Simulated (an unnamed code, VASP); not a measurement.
## HgTe in two plane-wave programs

Wanted: the spread between two codes on one cell, functional and k mesh. The structure shown comes from an earlier run, which isn't shown and may have moved the atoms alone.

Program: the unnamed code. Level of theory: plane waves, with VASP 6.6.1 beside it; LDA. Results are calculated unless marked as measured.

### Step 1. Set-up

Symmetry: F-43m, No. 216, cubic system. Conventional cell: a = 6.678 Å, b = 6.678 Å, c = 6.678 Å, α = 90.00°, β = 90.00°, γ = 90.00°. Hg has 4 Te at 2.89 Å nearest. Te has 4 Hg at 2.89 Å nearest. Farther neighbours and most contacts between anions are not listed.

As a file:

```cif
data_structure
_symmetry_space_group_name_H-M 'F-43m'
_symmetry_Int_Tables_number 216
_cell_length_a 6.6776
_cell_length_b 6.6776
_cell_length_c 6.6776
_cell_angle_alpha 90.000
_cell_angle_beta 90.000
_cell_angle_gamma 90.000
_cell_volume 297.75
loop_
_atom_site_label
_atom_site_type_symbol
_atom_site_symmetry_multiplicity
_atom_site_Wyckoff_symbol
_atom_site_fract_x
_atom_site_fract_y
_atom_site_fract_z
_atom_site_occupancy
Hg1 Hg 4 a 0.00000 0.00000 0.00000 1
Te1 Te 4 d 0.25000 0.25000 0.75000 1
```

### Step 2. The unnamed code: elastic constants, LDA

The unnamed code runs on its default PAW (the set named soft_2) files.

Elastic constants are differences of stresses under small strains, so they test the stress and the mesh.

The input, input.yaml:

```yaml
crystal:
  lattice:
    - [0.0, 3.3387895074, 3.3387895074]
    - [3.3387895074, 0.0, 3.3387895074]
    - [3.3387895074, 3.3387895074, 0.0]
  atoms:
    - { symbol: Hg, position: [0.0, 0.0, 0.0] }
    - { symbol: Te, position: [0.25, 0.25, 0.25] }
kpoints:
  mp_grid: { grid: [14, 14, 14] }
hamiltonian:
  xc: lda
scf:
  occupations: { method: fermi_dirac, width: 1.0 }
output:
  forces: true
  stress: true
  eigenvalues: true
elastic:
  mode: relaxed_ion
  stencil: two_point
  amplitude: 0.01
```

Command:

```
> dft run input.yaml --threads 4 --pin off --max-ram 16384MiB --backend cpu --events-out ev --progress --plain --runs-dir out
```

Numbers of over 12 decimals in the logs are rounded to 6 here.

The log of the run:

```text
band count auto-derived: 43 (N_el = 36.0; filled up to band 18; 22 by the electrons, moments and atoms)
Engine: dft, aarch64-unknown-linux-gnu
Pseudopotentials: kind: paw
Pseudopotential: Hg, paw, valence charge 20, recommended cutoff 420 eV (normal), Hg.paw
Pseudopotential: Te, paw, valence charge 16, recommended cutoff 420 eV (normal), Te.paw
Functional definition: SPW92
  exchange = slater_x
  correlation = pw_c
Crystal: 2 atoms, lattice volume = 74.438 Å³
Basis set: ecut = 420 eV, 1459 PW (Γ)
Bands: 43, of which v1, the nominal top of the filled ones, is band 18 counted from 1 (17 counted from 0)
Symmetry: 24 space group operations
Space group: F-43m (ITA 216), of the structure as read, at distance tolerance 4.2e-5 Å
k-points: 104 of 2744 (time reversal used)
Non-local potential: Hg, projectors of the file, l = 0: 3, l = 1: 2, l = 2: 2, l = 3: 1
Non-local potential: Te, projectors of the file, l = 0: 2, l = 1: 2, l = 2: 2, l = 3: 2
PAW form: soft (Blöchl's): semilocal exchange-correlation on the pseudo side does not see the compensation charge
PAW frozen core: Hg, regenerated for the run's functional, and the local potential with it (the file was generated under x = pbe(κ = 0.804, μ = 0.219515), c = pbe(β = 0.066725))
PAW frozen core: Te, regenerated for the run's functional, and the local potential with it (the file was generated under x = pbe(κ = 0.804, μ = 0.219515), c = pbe(β = 0.066725))
PAW one-centre angular grid: Hg, 590 points (default); XC on 64 Gauss nodes
PAW one-centre angular grid: Te, 590 points (default); XC on 64 Gauss nodes
Initial density: superposition of atomic densities (neutral atoms: chi_scale 0, normalization atom), corrected by the library's trained network
Initial wavefunctions: pseudopotential atomic-orbital guess
Functional: x = slater, c = lda
SCF iter   1: F=—  HF=-20351.055724 eV  |F-HF|=—  |Δ(HF+E_count)|=         —  Δρ=8.63e-3  dr2=6.26e-2  ethr=1.77e-3  ⟨swp⟩=7.5  Hψ=21219  notcnv=0
preconditioner: auto → none  [metal: Δε(μ)=0.015 eV  Ē_g=20.497 eV  σ=1.000 eV  W_gap=0.00  n_scr=14 (ndim 8)  ℏωp=18.3 eV  f_vac=0.212  D(μ)=0.91/eV (n_scr^D=0)  sad-step TF]
SCF iter   2: F=—  HF=-20351.043753 eV  |F-HF|=—  |Δ(HF+E_count)|=   1.20e-2  Δρ=5.03e-3  dr2=2.65e-2  ethr=1.74e-4  ⟨swp⟩=1.0  Hψ=5304  notcnv=0
SCF iter   3: F=—  HF=-20351.038266 eV  |F-HF|=—  |Δ(HF+E_count)|=   5.49e-3  Δρ=1.72e-3  dr2=3.11e-3  ethr=7.36e-5  ⟨swp⟩=1.2  Hψ=4488  notcnv=0
SCF iter   4: F=—  HF=-20351.037618 eV  |F-HF|=—  |Δ(HF+E_count)|=   6.49e-4  Δρ=8.53e-4  dr2=7.22e-4  ethr=8.64e-6  ⟨swp⟩=2.2  Hψ=5549  notcnv=0
SCF iter   5: F=—  HF=-20351.037440 eV  |F-HF|=—  |Δ(HF+E_count)|=   1.77e-4  Δρ=2.57e-4  dr2=7.44e-5  ethr=2.01e-6  ⟨swp⟩=1.0  Hψ=5304  notcnv=0
SCF iter   6: F=—  HF=-20351.037427 eV  |F-HF|=—  |Δ(HF+E_count)|=   1.38e-5  Δρ=5.18e-5  dr2=3.22e-6  ethr=2.07e-7  ⟨swp⟩=2.2  Hψ=5086  notcnv=0
SCF iter   7: F=—  HF=-20351.037425 eV  |F-HF|=—  |Δ(HF+E_count)|=   1.46e-6  Δρ=5.60e-6  dr2=2.51e-8  ethr=8.95e-9  ⟨swp⟩=2.0  Hψ=5657  notcnv=0
SCF iter   8: F=—  HF=-20351.037425 eV  |F-HF|=—  |Δ(HF+E_count)|=   4.12e-9  Δρ=5.55e-7  dr2=3.33e-10  ethr=6.98e-11  ⟨swp⟩=2.7  Hψ=7014  notcnv=0
SCF iter   9: F=—  HF=-20351.037425 eV  |F-HF|=—  |Δ(HF+E_count)|=  4.00e-11  Δρ=2.82e-8  dr2=3.02e-13  ethr=9.26e-13 (applied; sched 1.00e-12)  ⟨swp⟩=2.4  Hψ=6733  notcnv=0
SCF iter  10: F=-20351.037425 eV  HF=-20351.037425 eV  |F-HF|=0.00e0  |Δ(HF+E_count)|=  7.28e-12  Δρ=3.11e-9  dr2=5.45e-15  ethr=1.00e-12  ⟨swp⟩=6.5  Hψ=13895  notcnv=0
SCF 1 converged in 10 iterations: F = -20351.037425 eV  dr2 = 5.45e-15
  greatest PAW one-centre occupation: 1.000 electrons in one spin orbital (limit 2), on the Hg atom at site 0 (counted from 0), in its partial waves of l = 0
Crystal: 2 atoms, lattice volume = 73.694 Å³
Basis set: ecut = 420 eV, 1451 PW (Γ)
Symmetry: 8 space group operations
k-points: 244 of 2744 (time reversal used)
Initial density: handed on by an earlier stage of this run
Initial wavefunctions: those handed on with the density
[...]
preconditioner: auto → none  [metal: Δε(μ)=0.025 eV  Ē_g=20.585 eV  σ=1.000 eV  W_gap=0.01  n_scr=14 (ndim 8)  ℏωp=18.4 eV  f_vac=0.188  D(μ)=0.89/eV (n_scr^D=0)]
[...]
SCF 7 converged in 2 iterations: F = -20351.037386 eV  dr2 = 2.80e-15
[...]
SCF 8 converged in 10 iterations: F = -20351.037001 eV  dr2 = 3.36e-14
relax step   1: F+E_penalty+E_count = -20351.03700057 eV  Δ(F+E_penalty+E_count) = +0.000e0 eV  max|allowed force component| = 4.350e-2 eV/Å  Δτ_max = 0.0000 Å  (10 SCF iters, accepted)
[...]
SCF iter   3: F=—  HF=-20351.037385 eV  |F-HF|=—  |Δ(HF+E_count)|=   7.52e-6  Δρ=5.05e-5  dr2=5.76e-7  ethr=1.21e-8  ⟨swp⟩=1.6  Hψ=20350  notcnv=0
SCF iter   4: F=—  HF=-20351.037386 eV  |F-HF|=—  |Δ(HF+E_count)|=   9.47e-7  Δρ=6.94e-6  dr2=1.36e-8  ethr=1.60e-9  ⟨swp⟩=2.1  Hψ=21028  notcnv=0
SCF iter   5: F=—  HF=-20351.037386 eV  |F-HF|=—  |Δ(HF+E_count)|=   2.52e-9  Δρ=2.23e-6  dr2=5.38e-9  ethr=3.79e-11  ⟨swp⟩=2.0  Hψ=24850  notcnv=0
SCF iter   6: F=—  HF=-20351.037386 eV  |F-HF|=—  |Δ(HF+E_count)|=   1.62e-9  Δρ=5.09e-7  dr2=1.70e-10  ethr=1.49e-11  ⟨swp⟩=2.1  Hψ=21111  notcnv=0
SCF iter   7: F=—  HF=-20351.037386 eV  |F-HF|=—  |Δ(HF+E_count)|=  4.00e-11  Δρ=1.78e-7  dr2=1.13e-11  ethr=4.72e-13 (applied; sched 1.00e-12)  ⟨swp⟩=2.5  Hψ=26654  notcnv=0
SCF iter   8: F=—  HF=-20351.037386 eV  |F-HF|=—  |Δ(HF+E_count)|=  7.28e-12  Δρ=2.41e-8  dr2=2.69e-13  ethr=3.14e-14 (applied; sched 1.00e-12)  ⟨swp⟩=2.1  Hψ=26571  notcnv=0
SCF iter   9: F=-20351.037386 eV  HF=-20351.037386 eV  |F-HF|=1.09e-11  |Δ(HF+E_count)|=  3.64e-12  Δρ=3.47e-9  dr2=3.43e-15  ethr=1.00e-12  ⟨swp⟩=4.1  Hψ=40938  notcnv=0
SCF 9 converged in 9 iterations: F = -20351.037386 eV  dr2 = 3.43e-15
relax step   2: F+E_penalty+E_count = -20351.03738610 eV  Δ(F+E_penalty+E_count) = -3.855e-4 eV  max|allowed force component| = 2.953e-5 eV/Å  Δτ_max = 0.0089 Å  (9 SCF iters, accepted)
iter 1 solved again at ethr=1.00e-12 eV; its pass at ethr=3.10e-3 eV (dr2=4.72e-15 eV) is discarded
SCF iter   1: F=—  HF=-20351.037386 eV  |F-HF|=—  |Δ(HF+E_count)|=         —  Δρ=3.47e-9  dr2=3.43e-15  ethr=1.00e-12  ⟨swp⟩=2.0  Hψ=72150  notcnv=0
SCF iter   2: F=-20351.037386 eV  HF=-20351.037386 eV  |F-HF|=7.28e-12  |Δ(HF+E_count)|=  7.28e-12  Δρ=1.56e-9  dr2=4.28e-16  ethr=1.00e-12  ⟨swp⟩=5.0  Hψ=43335  notcnv=0
SCF 10 converged in 2 iterations: F = -20351.037386 eV  dr2 = 4.28e-16
SCF converged after 10 iterations
Free energy (F): -20351.037425 eV
Harris-Foulkes:  -20351.037425 eV  (|F-HF|=0.00e0)
Internal energy: -20347.899304 eV  (E = F + TS)
E sigma→0 (E₀):  -20349.468364 eV
Entropy (-TS):   -3.138121 eV (-1569.061 meV/atom)
Fermi energy:    7.390706 eV
--- Per-component energies (eV) ---
  E_band       = -824.475315
  E_kinetic    = 785.832416
  E_local      = -5024.436801  (includes V_loc(G=0)·N_el)
  E_nonlocal   = -224.718291
  E_hartree    = 2417.132979
  E_xc         = -341.624670
  E_vxc        = -365.301630  (∫ρ·V_xc dr)
  E_paw        = -14165.066622  (= ΣΔE_a)
  E_vpaw       = -830.117564  (= ΣTr[D̂ρ^β])
  E_aug_tail   = 0.000599  (compensation charges beyond the density's cutoff)
  E_ewald      = -3796.273668
  E_core_change = 1.254754  (= ΣΔE_core)
  E_smearing   = -3.138121  (= −TS)
  E_closure    = -0.000000  (closes the sum)
  Σ components = -20351.037425   (vs F -20351.037425, Δ=0.00e0)
--- Forces (eV/Å), atoms counted from 1 ---
  atom   1  Hg    -0.00000000     0.00000000     0.00000000
  atom   2  Te    -0.00000000     0.00000000    -0.00000000
  max |Σ_I F_I| component: 6.59e-17 eV/Å
--- Stress (GPa, compression-positive) ---
       -0.009466      -0.000000      -0.000000
       -0.000000      -0.009466       0.000000
       -0.000000       0.000000      -0.009466
  P = ⅓ Tr σ = -0.0095 GPa (-0.095 kbar)
--- Band table (eV; the first three rows and the last of 104) ---
  k-point 0: bands = [... 14 lower, 0.5346, 5.7419, 6.8059, 6.8059, 6.8059, 11.2276, 11.2276, 11.2276, ... 21 higher]
  k-point 1: bands = [... 14 lower, 0.5340, 5.3907, 6.7579, 6.7579, 7.0505, 11.1078, 11.2973, 11.2973, ... 21 higher]
  k-point 2: bands = [... 14 lower, 0.5328, 4.7274, 6.6298, 6.6298, 7.3773, 11.0421, 11.4764, 11.4764, ... 21 higher]
  k-point 103: bands = [... 14 lower, 0.9688, 1.8569, 4.6314, 4.6738, 9.5803, 11.1199, 12.3447, 13.1043, ... 21 higher]
--- Elastic constants: 2 strain directions × 2 members + reference (group order 24) ---
  dense FFT box of the reference and of every strained cell: 32×32×32
  strains applied: 11, 23; error gains: componentwise 1.00 (the most a stress slope's error grows in a printed constant), spectral 1.73 (1 for all six strains in a standard setting)
  C = ∂σ_k/∂η_j (tension-positive GPa; Voigt order 11 22 33 23 13 12):
        24.669     23.476     23.476      0.000      0.000      0.000
        23.476     24.669     23.476      0.000      0.000      0.000
        23.476     23.476     24.669      0.000      0.000      0.000
         0.000     -0.000      0.000      1.711     -0.000     -0.000
        -0.000     -0.000      0.000      0.000      1.711      0.000
        -0.000      0.000     -0.000      0.000      0.000      1.711
  reference stress σ⁰ (GPa):      0.009      0.009      0.009     -0.000      0.000      0.000
  C* (energy form; C + prestress term) asymmetry max|C*_kj − C*_jk| = 1.066e-14 GPa — a small one proves nothing (zero by symmetry where the batch's group is 432, −43m or m−3m); a large one is finite-difference/SCF noise where every solve meets its electron count
  moduli (Voigt/Reuss/Hill, GPa): K = 23.87/23.87/23.87   G = 1.27/0.98/1.12   E = 3.32   ν = 0.477
  mechanically stable: yes (min eigenvalue of sym C = 1.19 GPa)
  strain η (Voigt 11):  stress-route row diagonal C_11 = 24.67 GPa, energy-path curvature d²(F+E_count+ΔE)/dδ²/Ω₀ = 24.68 GPa
         δ    σ_11 (GPa)             F (eV)   n_scf  n_hpsi   n_pw
    -1.000e-2      -0.2423      -20351.0368874       8  146992   1454   relax 0 steps, max|allowed force component| 1.34e-17 eV/Å
     1.000e-2       0.2511      -20351.0368185       7  134644   1486   relax 0 steps, max|allowed force component| 1.41e-17 eV/Å
  strain η (Voigt 23):  stress-route row diagonal C_44 = 1.71 GPa, energy-path curvature d²(F+E_count+ΔE)/dδ²/Ω₀ = 1.73 GPa
         δ    σ_23 (GPa)             F (eV)   n_scf  n_hpsi   n_pw
    -1.000e-2      -0.0171      -20351.0373861       2  119669   1472   relax 3 steps, max|allowed force component| 6.24e-6 eV/Å
     1.000e-2       0.0171      -20351.0373861       2  118946   1472   relax 2 steps, max|allowed force component| 2.95e-5 eV/Å
```

Run time: 4.3 min. Hardware: 4 threads of Arm Neoverse V1, shared host; peak memory 1.5 GiB.

In the SCF lines HF is the Harris–Foulkes energy and dr2 the Hartree energy of the density residual, in eV; the loop may stop once dr2 is under the threshold and the program's other checks hold. Hψ counts applications of the Hamiltonian.

(Continued in part 2 of 2.)

[Lines on the potential files, build, host, timing and source positions are cut from VASP's logs without a mark.]

[Logs are printed without paths, hosts, clocks, repeated set-up lines and the standing remarks that a program may print on its own settings, such as how far it seeks lower states.]

[Hosts, paths, dates, database ids (printed as entryN), source tags and the programs' standing remarks are cut or masked in the printed files.]

[VASP runs that did not converge can be left out without a line of their own.]
